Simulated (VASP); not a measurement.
# CaMg (P-6m2) in VASP: notebook

The runs below take CaMg through single point, with PBEsol+D3(BJ), PBEsol.

All numbers are computed with VASP 6.6.1; they aren't measurements. Logs are shortened: lines on timing, memory, paths and dates and some standing lists are left out, and cuts for length are marked.

## 1. The cell of the first run

Symmetry: P-6m2, No. 187, hexagonal system. Conventional cell: a = 3.646 Å, b = 3.646 Å, c = 5.528 Å, α = 90.00°, β = 90.00°, γ = 120.00°. Within 4.6 Å of Ca (site symmetry -6m2) lie 6 Mg at 3.47 Å and 6 Ca at 3.65 Å. Mg (site symmetry -6m2) has 6 Ca at 3.47 Å and 6 Mg at 3.65 Å within 4.6 Å.

## 2. Single point, PBEsol+D3(BJ)

Input file INCAR:

```
SYSTEM = CaMg
  ALGO = Normal
  EDIFF = 1E-6
  ENCUT = 520
  GGA = PS
  ISIF = 2
  ISMEAR = -1
  IVDW = 12
  LASPH = .TRUE.
  LCHARG = .FALSE.
  LREAL = .FALSE.
  LWAVE = .FALSE.
  NBANDS = 13
  NELM = 60
  PREC = Accurate
  SIGMA = 0.08
```

Input file KPOINTS:

```
k-points
0
G
  12 12 6
  0 0 0
```

Input file POSCAR:

```
CaMg
1.0
    3.6455646021      0.0000000000      0.0000000000
   -1.8227823011      3.1571515566      0.0000000000
    0.0000000000      0.0000000000      5.5279998454
Ca Mg
1 1
Direct
    0.0000000000      0.0000000000      0.5000000000
    0.6666666667      0.3333333333      0.0000000000
```

Potentials or basis: VASP PAW PBE potentials, release 64 (Ca_sv, Mg).

Run with:

```
> cat potpaw_PBE.64/Ca_sv/POTCAR potpaw_PBE.64/Mg/POTCAR > POTCAR
> mpirun -np 1 vasp_std > vasp.out
```

OUTCAR:

```text
SYSTEM = CaMg
   EDIFF = 1E-6
   ENCUT = 520
   GGA = PS
   ISIF = 2
   ISMEAR = -1
   IVDW = 12
   LASPH = .TRUE.
   LREAL = .FALSE.
   NELM = 60
   PREC = Accurate
 IVDW          = 12

 ion  position               nearest neighbor table
   1  0.000  0.000  0.500-
   2  0.667  0.333  0.000-

  LATTYP: Found a hexagonal cell.
 ALAT       =     3.6455646021
 C/A-ratio  =     1.5163631560

  Lattice vectors:

 A1 = (   3.6455646021,   0.0000000000,   0.0000000000)
 A2 = (  -1.8227823011,   3.1571515566,   0.0000000000)
 A3 = (   0.0000000000,   0.0000000000,   5.5279998454)

Analysis of symmetry for initial positions (statically):
=====================================================================
 Subroutine PRICEL returns:
 Original cell was already a primitive cell.

 Routine SETGRP: Setting up the symmetry group for a
 hexagonal supercell.

 Subroutine GETGRP returns: Found 12 space group operations
 (whereof 12 operations were pure point group operations)
 out of a pool of 24 trial point group operations.

The static configuration has the point symmetry D_3h.

Analysis of symmetry for dynamics (positions and initial velocities):
=====================================================================
 Subroutine PRICEL returns:
 Original cell was already a primitive cell.

 Routine SETGRP: Setting up the symmetry group for a
 hexagonal supercell.

 Subroutine GETGRP returns: Found 12 space group operations
 (whereof 12 operations were pure point group operations)
 out of a pool of 24 trial point group operations.

The dynamic configuration has the point symmetry D_3h.

 Subroutine INISYM returns: Found 12 space group operations
 (whereof 12 operations are pure point group operations),
 and found     1 'primitive' translations

----------------------------------------------------------------------------------------

                                     Primitive cell

  volume of cell :      63.6251

  direct lattice vectors                    reciprocal lattice vectors
     3.645564602  0.000000000  0.000000000     0.274305933  0.158370604  0.000000000
    -1.822782301  3.157151557  0.000000000     0.000000000  0.316741209  0.000000000
     0.000000000  0.000000000  5.527999845     0.000000000  0.000000000  0.180897255

  length of vectors
     3.645564602  3.645564602  5.527999845     0.316741209  0.316741209  0.180897255

  position of ions in fractional coordinates (direct lattice)
     0.000000000  0.000000000  0.500000000
     0.666666667  0.333333333  0.000000000

  ion indices of the primitive-cell ions
   primitive index   ion index
                 1           1
                 2           2

----------------------------------------------------------------------------------------

 KPOINTS: k-points

Automatic generation of k-mesh.
 Grid dimensions read from file:
 generate k-points for:   12   12    6

 Generating k-lattice:

  Cartesian coordinates                     Fractional coordinates (reciprocal lattice)
     0.022858828  0.013197550  0.000000000     0.083333333  0.000000000  0.000000000
     0.000000000  0.026395101  0.000000000     0.000000000  0.083333333  0.000000000
     0.000000000  0.000000000  0.030149543     0.000000000  0.000000000  0.166666667

  Length of vectors
     0.026395101  0.026395101  0.030149543

  Shift w.r.t. Gamma in fractional coordinates (k-lattice)
     0.000000000  0.000000000  0.000000000

 Subroutine IBZKPT returns following result:
 ===========================================

 Found     76 irreducible k-points:

 Following reciprocal coordinates:
            Coordinates               Weight
  0.000000  0.000000  0.000000      1.000000
  0.083333  0.000000  0.000000      6.000000
  0.166667 -0.000000  0.000000      6.000000
  0.250000  0.000000  0.000000      6.000000
  0.333333  0.000000  0.000000      6.000000
  0.416667 -0.000000  0.000000      6.000000
[... 16 lines left out ...]
  0.250000  0.000000  0.166667     12.000000
  0.333333  0.000000  0.166667     12.000000
 [... further k-points ...]
   k-points           NKPTS =     76   k-points in BZ     NKDIM =     76   number of bands    NBANDS=     13
   number of dos      NEDOS =    301   number of ions     NIONS =      2
   total plane-waves  NPLWV =  32928
   dimension x,y,z NGX =    28 NGY =   28 NGZ =   42
   dimension x,y,z NGXF=    56 NGYF=   56 NGZF=   84
   ions per type =               1   1
   NGX,Y,Z   is equivalent  to a cutoff of  12.77, 12.77, 12.63 a.u.
   NGXF,Y,Z  is equivalent  to a cutoff of  25.54, 25.54, 25.26 a.u.
 SYSTEM =  CaMg
   PREC   = accura    normal or accurate (medium, high low for compatibility)
   ISTART =      0    job   : 0-new  1-cont  2-samecut
   ICHARG =      2    charge: 1-file 2-atom 10-const
   ISPIN  =      1    spin polarized calculation?
   LNONCOLLINEAR =      F non collinear calculations
   LSORBIT =      F    spin-orbit coupling
   LASPH  =      T    aspherical Exc in radial PAW
   ENCUT  =  520.0 eV  38.22 Ry    6.18 a.u.   6.78  6.78 10.28*2*pi/ulx,y,z
   NELM   =     60;   NELMIN=  2; NELMDL= -5     # of ELM steps
   EDIFF  = 0.1E-05   stopping-criterion for ELM
   LREAL  =      F    real-space projection
   EDIFFG = 0.1E-04   stopping-criterion for IOM
   NSW    =      0    number of steps for IOM
   IBRION =     -1    ionic relax: 0-MD 1-quasi-New 2-CG
   NFREE  =      0    steps in history (QN), initial steepest desc. (CG)
   ISIF   =      2    stress and relaxation
   ISYM   =      2    0-nonsym 1-usesym 2-fastsym
   POTIM  = 0.5000    time-step for ionic-motion
   TEBEG  =    0.0;   TEEND  =   0.0 temperature during run
   PSTRESS=    0.0 pullay stress
   NELECT =      12.0000    total number of electrons
   NUPDOWN=      -1.0000    fix difference up-down
   EMIN   =  10.00;   EMAX   =-10.00  energy-range for DOS
   EFERMI =   0.00;   METHOD = LEGACY
   ISMEAR =    -1;   SIGMA  =   0.08  broadening in eV -4-tet -1-fermi 0-gaus
   EFERMI_NEDOS =   21; number of points for ismear=-14 and -15
   IALGO  =     38    algorithm
   IMIX   =      4    mixing-type and parameters
     AMIX     =   0.40;   BMIX     =  1.00
     AMIX_MAG =   1.60;   BMIX_MAG =  1.00
  volume/ion in A,a.u.               =      31.81       214.68
  Fermi-wavevector in a.u.,A,eV,Ry     =   0.938842  1.774154 11.992505  0.881424
  Thomas-Fermi vector in A             =   2.066094
   LORBIT       =      0    0 simple, 1 ext, 2 COOP (PROOUT), +10 PAW based schemes
   GGA     = PS    functional components
   LHFCALC =     F    Hartree Fock is set to
   AEXX    =    0.0000 exact exchange contribution
   IVDW    =    12    specifies the selected vdW correction
   LEPSILON=     F    determine dielectric tensor
   LRPA    =     F    only Hartree local field effects (RPA)
 non-spin polarized calculation
  energy-cutoff  :      520.00
  volume of cell :       63.63
 maximum number of plane-waves:      1744
 NGX is ok and might be reduce to    28
   NGX = 13   NGY = 13   NGZ = 21

 number of electron      11.9999998 magnetization

 Free energy of the ion-electron system (eV)
  ---------------------------------------------------
  ext. energy  EPLUGINS =         0.00000000
  ---------------------------------------------------
  free energy    TOTEN  =        -3.76360567 eV

  energy without entropy =       -3.73199635  energy(sigma->0) =       -3.74780101

 E-fermi :   2.1524     XC(G=0):  -8.1669

 val. band max:        2.1496491209   @ k =   0.2500   0.0000   0.0000
 cond. band min:       2.1725858700   @ k =   0.1667   0.0833   0.0000
 fundamental gap:      0.0229367491
 Fermi energy:         2.1523763250

 k-point     1 :       0.0000    0.0000    0.0000
  band No.  band energies     occupation
      1     -39.2805      2.00000
      2     -20.3712      2.00000
      3     -20.2651      2.00000
      4     -20.2651      2.00000
      5      -3.0772      2.00000
      6       1.4114      1.99981
      7       1.8763      1.93855
      8       4.8191      0.00000
      9       4.8191      0.00000
     10       6.1146      0.00000
     11       6.1146      0.00000
     12       6.9640      0.00000
     13      11.2368      0.00000

 k-point     2 :       0.0833    0.0000    0.0000
  band No.  band energies     occupation
      1     -39.2789      2.00000
      2     -20.3689      2.00000
      3     -20.2805      2.00000
      4     -20.2687      2.00000
      5      -2.9647      2.00000
      6       1.5299      1.99917
      7       1.9089      1.90901
      8       4.6393      0.00000
      9       4.9146      0.00000
     10       6.0703      0.00000
     11       6.1079      0.00000
     12       6.9483      0.00000
     13       9.9420      0.00000

 k-point     3 :       0.1667   -0.0000    0.0000
  band No.  band energies     occupation
      1     -39.2745      2.00000
      2     -20.3626      2.00000
      3     -20.3222      2.00000
      4     -20.2783      2.00000
      5      -2.6314      2.00000
      6       1.8660      1.94574
      7       2.0037      1.73010
      8       4.1808      0.00000
      9       5.1921      0.00000
     10       5.9532      0.00000
     11       6.0826      0.00000
     12       6.8161      0.00000
     13       8.4468      0.00000

 k-point     4 :       0.2500    0.0000    0.0000
  band No.  band energies     occupation
      1     -39.2685      2.00000
      2     -20.3785      2.00000
      3     -20.3540      2.00000
      4     -20.2914      2.00000
      5      -2.0894      2.00000
      6       2.1496      1.01704
      7       2.3411      0.17269
      8       3.5614      0.00000
      9       5.6229      0.00000
     10       5.8011      0.00000
     11       6.0233      0.00000
     12       6.2416      0.00000
     13       7.6597      0.00000

 k-point     5 :       0.3333    0.0000    0.0000
  band No.  band energies     occupation
      1     -39.2625      2.00000
      2     -20.4342      2.00000
      3     -20.3454      2.00000
      4     -20.3045      2.00000
      5      -1.3576      2.00000
      6       2.3207      0.21739
      7       2.6254      0.00540
      8       2.9090      0.00016
      9       5.6511      0.00000
     10       5.6572      0.00000
     11       5.9177      0.00000
     12       6.1536      0.00000
     13       7.4773      0.00000
[... 257 lines left out ...]
 k-point    22 :       0.1667   -0.0000    0.1667
  band No.  band energies     occupation
      1     -39.2745      2.00000
      2     -20.3632      2.00000
      3     -20.3222      2.00000
      4     -20.2783      2.00000
      5      -2.4931      2.00000
      6       0.8213      2.00000
      7       2.9523      0.00009
      8       4.2058      0.00000
      9       5.2023      0.00000
     10       5.8396      0.00000
     11       5.8989      0.00000
     12       7.1780      0.00000
     13       8.6377      0.00000

 k-point    23 :       0.2500    0.0000    0.1667
  band No.  band energies     occupation
      1     -39.2685      2.00000
      2     -20.3785      2.00000
      3     -20.3546      2.00000
      4     -20.2914      2.00000
      5      -1.9599      2.00000
      6       1.2411      1.99998
      7       3.1083      0.00001
      8       3.6133      0.00000
      9       5.6152      0.00000
     10       5.6281      0.00000
     11       5.7520      0.00000
     12       6.5364      0.00000
     13       8.1399      0.00000

 k-point    24 :       0.3333    0.0000    0.1667
  band No.  band energies     occupation
      1     -39.2625      2.00000
      2     -20.4341      2.00000
      3     -20.3459      2.00000
      4     -20.3045      2.00000
      5      -1.2401      2.00000
      6       1.7026      1.99279
      7       2.8214      0.00047
      8       3.1870      0.00000
      9       5.4296      0.00000
     10       5.5583      0.00000
     11       5.9390      0.00000
     12       6.1860      0.00000
     13       8.0897      0.00000

 [... further k-points ...]

------------------------ aborting loop because EDIFF is reached ----------------------------------------

 Edisp (eV)   -0.50022

 E8    (eV) :    -0.3493

  FORCE on cell =-STRESS in cart. coord.  units (eV):
  Direction    XX          YY          ZZ          XY          YZ          ZX
  --------------------------------------------------------------------------------------
  -------------------------------------------------------------------------------------
  Total      -0.51997    -0.51997    -0.51502     0.00000    -0.00000     0.00000
  in kB     -13.09355   -13.09355   -12.96905     0.00000    -0.00000     0.00000
  external pressure =      -13.05 kB  Pullay stress =        0.00 kB

 VOLUME and BASIS-vectors are now :
 -----------------------------------------------------------------------------
  energy-cutoff  :      520.00
  volume of cell :       63.63
      direct lattice vectors                 reciprocal lattice vectors
     3.645564602  0.000000000  0.000000000     0.274305933  0.158370604  0.000000000
    -1.822782301  3.157151557  0.000000000     0.000000000  0.316741209  0.000000000
     0.000000000  0.000000000  5.527999845     0.000000000  0.000000000  0.180897255

 POSITION                                       TOTAL-FORCE (eV/Angst)
 -----------------------------------------------------------------------------------
      0.00000      0.00000      2.76400        -0.000000      0.000000      0.000000
      1.82278      1.05238      0.00000         0.000000     -0.000000      0.000000
 -----------------------------------------------------------------------------------
    total drift:                                0.000000     -0.000000      0.000000

  FREE ENERGIE OF THE ION-ELECTRON SYSTEM (eV)
  ---------------------------------------------------
  free  energy   TOTEN  =        -4.2638238543 eV

  energy  without entropy=       -4.2322145327  energy(sigma->0) =       -4.24801919
```

It took 45 s on 1 thread of Intel Xeon (Emerald Rapids), shared host; peak memory 0.23 GiB.

Results:

```yaml
Free_energy: -4.2638 eV
Pressure: -1.3 GPa
Band_gap_on_the_k_mesh: zero (bands 6 and 7 overlap by 0.74 eV)
Dispersion_energy_per_atom: -0.250 eV
```

Caveat: the PAW data sets were made with another functional, which shifts forces and pressure a little.

(Continued in part 2 of 2.)

The gap in the log of VASP goes by the Fermi energy; the results here count the filled bands.